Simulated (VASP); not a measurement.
# ScPt3 (Pm-3m) in VASP: further runs, part 2 of 2

VASP 6.6.1. The steps go on from the part before.

## (4) Single point, r2SCAN

This run uses another cell than the first one, of 15.76 Å³/atom.

The input, POSCAR:

```
ScPt3
1.0
    3.9798563100      0.0000000000      0.0000000000
    0.0000000000      3.9798563100      0.0000000000
    0.0000000000      0.0000000000      3.9798563100
Sc Pt
1 3
Direct
    0.0000000000      0.0000000000      0.0000000000
    0.0000000000      0.5000000000      0.5000000000
    0.5000000000      0.0000000000      0.5000000000
    0.5000000000      0.5000000000      0.0000000000
```

The input, INCAR.step1:

```
SYSTEM = ScPt3
PREC = Accurate ; ENCUT = 520
ISMEAR = -1 ; SIGMA = 0.1
LREAL = .False. ; LASPH = .True.
NELM = 60 ; NBANDS = 28
GGA = PE ; ALGO = Normal
EDIFF = 1E-4 ; LWAVE = .True.
LCHARG = .False.
```

The input, INCAR.step2:

```
SYSTEM = ScPt3
PREC = Accurate ; ENCUT = 520
EDIFF = 1E-7 ; ISMEAR = -1
SIGMA = 0.1 ; LREAL = .False.
LASPH = .True. ; NELM = 60
ALGO = Normal ; ISIF = 2
LWAVE = .False. ; LCHARG = .False.
METAGGA = R2SCAN ; LMIXTAU = .True.
NBANDS = 28 ; ISTART = 1
```

The input, KPOINTS:

```
regular mesh
0
Gamma
  9 9 9
  0 0 0
```

Potentials or basis: VASP PAW PBE potentials, release 64 (Sc_sv, Pt).

Launch:

```console
cat potpaw_PBE.64/Sc_sv/POTCAR potpaw_PBE.64/Pt/POTCAR > POTCAR
cp INCAR.step1 INCAR
mpirun -np 1 vasp_std > vasp.out
cp INCAR.step2 INCAR
mpirun -np 1 vasp_std > vasp.out
```

OUTCAR:

```text
SYSTEM = ScPt3
   PREC = Accurate
   ENCUT = 520
   EDIFF = 1E-7
   ISMEAR = -1
   LREAL = .False.
   LASPH = .True.
   NELM = 60
   ISIF = 2
   METAGGA = R2SCAN
   ISTART = 1

 ion  position               nearest neighbor table
   1  0.000  0.000  0.000-   2 2.81   3 2.81   4 2.81   2 2.81   3 2.81   2 2.81   4 2.81   2 2.81
                             3 2.81   4 2.81   3 2.81   4 2.81
   2  0.000  0.500  0.500-   1 2.81   3 2.81   4 2.81   1 2.81   4 2.81   1 2.81   3 2.81   1 2.81
                             3 2.81   4 2.81   4 2.81   3 2.81
   3  0.500  0.000  0.500-   1 2.81   2 2.81   4 2.81   1 2.81   4 2.81   2 2.81   4 2.81   4 2.81
                             1 2.81   2 2.81   1 2.81   2 2.81
   4  0.500  0.500  0.000-   1 2.81   2 2.81   3 2.81   2 2.81   3 2.81   1 2.81   3 2.81   3 2.81
                             1 2.81   2 2.81   2 2.81   1 2.81

  LATTYP: Found a simple cubic cell.
 ALAT       =     3.9798563100

  Lattice vectors:

 A1 = (   3.9798563100,   0.0000000000,   0.0000000000)
 A2 = (   0.0000000000,   3.9798563100,   0.0000000000)
 A3 = (   0.0000000000,   0.0000000000,   3.9798563100)

Analysis of symmetry for initial positions (statically):
=====================================================================
 Subroutine PRICEL returns:
 Original cell was already a primitive cell.

 Routine SETGRP: Setting up the symmetry group for a
 simple cubic supercell.

 Subroutine GETGRP returns: Found 48 space group operations
 (whereof 48 operations were pure point group operations)
 out of a pool of 48 trial point group operations.

The static configuration has the point symmetry O_h .

Analysis of symmetry for dynamics (positions and initial velocities):
=====================================================================
 Subroutine PRICEL returns:
 Original cell was already a primitive cell.

 Routine SETGRP: Setting up the symmetry group for a
 simple cubic supercell.

[... 126 lines left out ...]
   IMIX   =      4    mixing-type and parameters
     AMIX     =   0.40;   BMIX     =  1.00
     AMIX_MAG =   1.60;   BMIX_MAG =  1.00
  volume/ion in A,a.u.               =      15.76       106.35
  Fermi-wavevector in a.u.,A,eV,Ry     =   1.418411  2.680408 27.373418  2.011889
  Thomas-Fermi vector in A             =   2.539539
   LORBIT       =      0    0 simple, 1 ext, 2 COOP (PROOUT), +10 PAW based schemes
   METAGGA = R2SCAN    functional components
   LHFCALC =     F    Hartree Fock is set to
   AEXX    =    0.0000 exact exchange contribution
   IVDW    =     0    specifies the selected vdW correction
   LEPSILON=     F    determine dielectric tensor
   LRPA    =     F    only Hartree local field effects (RPA)
 non-spin polarized calculation
  energy-cutoff  :      520.00
  volume of cell :       63.04
 maximum number of plane-waves:      1743
 NGX is ok and might be reduce to    30
   NGX = 15   NGY = 15   NGZ = 15

 number of electron      41.0000015 magnetization

 Free energy of the ion-electron system (eV)
  ---------------------------------------------------
  ext. energy  EPLUGINS =         0.00000000
  ---------------------------------------------------
  free energy    TOTEN  =      -170.39625806 eV

  energy without entropy =     -170.31646145  energy(sigma->0) =     -170.35635976

 E-fermi :   9.3824     XC(G=0): -13.9445

 val. band max:        9.3634720747   @ k =   0.4444   0.1111   0.1111
 cond. band min:       9.3940100625   @ k =   0.3333   0.2222   0.2222
 fundamental gap:      0.0305379878
 Fermi energy:         9.3824192360

 k-point     1 :       0.0000    0.0000    0.0000
  band No.  band energies     occupation
      1     -41.8564      2.00000
      2     -19.5376      2.00000
      3     -19.5376      2.00000
      4     -19.5376      2.00000
      5       0.0333      2.00000
      6       2.9291      2.00000
[... 733 lines left out ...]
     27      14.7818      0.00000
     28      15.1559      0.00000

 [... further k-points ...]

------------------------ aborting loop because EDIFF is reached ----------------------------------------

  FORCE on cell =-STRESS in cart. coord.  units (eV):
  Direction    XX          YY          ZZ          XY          YZ          ZX
  --------------------------------------------------------------------------------------
  -------------------------------------------------------------------------------------
  Total        0.2892365      0.2892365      0.2892365     -0.0000000     -0.0000000     -0.0000000
  in kB        7.3512560      7.3512560      7.3512560     -0.0000000     -0.0000000     -0.0000000
  external PRESSURE =       7.3512560 kB  Pullay stress =       0.0000000 kB

 VOLUME and BASIS-vectors are now :
 -----------------------------------------------------------------------------
  energy-cutoff  :      520.00
  volume of cell :       63.04
      direct lattice vectors                 reciprocal lattice vectors
     3.979856310  0.000000000  0.000000000     0.251265353  0.000000000  0.000000000
     0.000000000  3.979856310  0.000000000     0.000000000  0.251265353  0.000000000
     0.000000000  0.000000000  3.979856310     0.000000000  0.000000000  0.251265353

 POSITION                                       TOTAL-FORCE (eV/Angst)
 -----------------------------------------------------------------------------------
      0.00000      0.00000      0.00000         0.000000      0.000000      0.000000
      0.00000      1.98993      1.98993         0.000000      0.000000      0.000000
      1.98993      0.00000      1.98993         0.000000      0.000000      0.000000
      1.98993      1.98993      0.00000         0.000000      0.000000      0.000000
 -----------------------------------------------------------------------------------
    total drift:                                0.000000      0.000000     -0.000000

  FREE ENERGIE OF THE ION-ELECTRON SYSTEM (eV)
  ---------------------------------------------------
  free  energy   TOTEN  =      -170.3962580649 eV

  energy  without entropy=     -170.3164614537  energy(sigma->0) =     -170.35635976
```

OSZICAR.step1:

```text
N       E                     dE             d eps       ncg     rms          rms(c)
DAV:   1     0.379835106172E+03    0.37984E+03   -0.18924E+04  1968   0.151E+03
DAV:   2     0.427383225899E+01   -0.37556E+03   -0.36296E+03  1964   0.423E+02
DAV:   3    -0.292399233338E+02   -0.33514E+02   -0.30576E+02  2928   0.109E+02
DAV:   4    -0.307592665813E+02   -0.15193E+01   -0.14974E+01  2984   0.265E+01
DAV:   5    -0.307678941954E+02   -0.86276E-02   -0.86216E-02  2412   0.177E+00    0.184E+01
DAV:   6    -0.290262948523E+02    0.17416E+01   -0.38812E+00  2720   0.153E+01    0.811E+00
DAV:   7    -0.287773617442E+02    0.24893E+00   -0.83457E-01  2948   0.110E+01    0.299E+00
DAV:   8    -0.287372449299E+02    0.40117E-01   -0.16262E-01  3008   0.357E+00    0.188E+00
DAV:   9    -0.287309098476E+02    0.63351E-02   -0.14093E-02  2508   0.784E-01    0.462E-01
DAV:  10    -0.287300617851E+02    0.84806E-03   -0.91467E-04  3104   0.367E-01    0.804E-02
DAV:  11    -0.287300720850E+02   -0.10300E-04   -0.39763E-05  1128   0.772E-02
   1 F= -.28730072E+02 E0= -.28688230E+02  d E =-.836848E-01
```

It took 3.3 min on 1 thread of Intel Xeon Platinum 8259CL at 2.50GHz (Skylake/Cascade Lake), shared host; peak memory 0.2 GiB.

What came out:

| Quantity | Value |
| --- | --- |
| Free energy | -170.3963 eV |
| Pressure | 0.7 GPa |
| Band gap on the k mesh | zero (an odd number of electrons rules out a gap without spin polarisation) |

Caveat: the PAW data sets were made with another functional, which shifts forces and pressure a little; spin-orbit coupling is left out, which moves the levels of the heavy elements.

## (5) Single point, r2SCAN

This run uses another cell than the first one, of 16.07 Å³/atom.

The input, POSCAR:

```
ScPt3
1.0
    4.0062137500      0.0000000000      0.0000000000
    0.0000000000      4.0062137500      0.0000000000
    0.0000000000      0.0000000000      4.0062137500
Sc Pt
1 3
Direct
    0.0000000000      0.0000000000      0.0000000000
    0.0000000000      0.5000000000      0.5000000000
    0.5000000000      0.0000000000      0.5000000000
    0.5000000000      0.5000000000      0.0000000000
```

The input, INCAR.step1:

```
PREC = Accurate
ENCUT = 520
ISMEAR = -1
SIGMA = 0.1
LREAL = False
LASPH = True
NELM = 60
NBANDS = 28
GGA = PE
ALGO = Normal
EDIFF = 1E-4
LWAVE = True
LCHARG = False
```

The input, INCAR.step2:

```
PREC = Accurate
ENCUT = 520
EDIFF = 1E-6
ISMEAR = -1
SIGMA = 0.1
LREAL = False
LASPH = True
NELM = 60
ALGO = Normal
ISIF = 2
LWAVE = False
LCHARG = False
METAGGA = R2SCAN
LMIXTAU = True
NBANDS = 28
ISTART = 1
```

The input, KPOINTS:

```
Automatic mesh
0
Gamma
  9 9 9
```

Launch:

```console
cat potpaw_PBE.64/Sc_sv/POTCAR potpaw_PBE.64/Pt/POTCAR > POTCAR
cp INCAR.step1 INCAR
mpirun -np 1 vasp_std > vasp.out
cp INCAR.step2 INCAR
mpirun -np 1 vasp_std > vasp.out
```

It took 3.6 min on 1 thread of Intel Xeon Platinum 8259CL at 2.50GHz (Skylake/Cascade Lake), shared host; peak memory 0.21 GiB.

Results (log left out):

- Free energy: -170.3859 eV
- Pressure: -3.5 GPa
- Band gap on the k mesh: zero (an odd number of electrons rules out a gap without spin polarisation)

Levels at points of the mesh, in eV from the Fermi level:
| k point | band 17 | band 18 | band 19 | band 20 | band 21 | band 22 | band 23 | band 24 |
| --- | --- | --- | --- | --- | --- | --- | --- | --- |
| (0.00, 0.00, 0.00) | -0.07 | 0.47 | 0.47 | 0.47 | 2.49 | 2.49 | 2.49 | 3.40 |

Caveat: the cell stands under tension; the PAW data sets were made with another functional, which shifts forces and pressure a little; spin-orbit coupling is left out, which moves the levels of the heavy elements.

## (6) Overview

| cell | k mesh | gap on the mesh (eV) | pressure (GPa) |
| --- | --- | --- | --- |
| a = 3.953 Å, 4 atoms | 9 × 9 × 9 | none | 5.5 |
| a = 3.980 Å, 4 atoms | 8 × 8 × 8 | none | 0.8 |
| a = 3.980 Å, 4 atoms | 9 × 9 × 9 | none | 0.7 |
| a = 4.006 Å, 4 atoms | 9 × 9 × 9 | none | -3.5 |

Alike in all rows: task single point; level r2SCAN; potentials or basis VASP PAW PBE potentials, release 64 (Sc_sv, Pt); no spin polarisation; cutoff (eV) 520; smearing fermi-dirac 0.1 eV.

Caveats: the PAW data sets were made with another functional, which shifts forces and pressure a little; spin-orbit coupling is left out, which moves the levels of the heavy elements; the cell stands under pressure (at least some runs); the cell stands under tension (at least some runs).

Absolute energies hang on the potentials; compare differences alone.
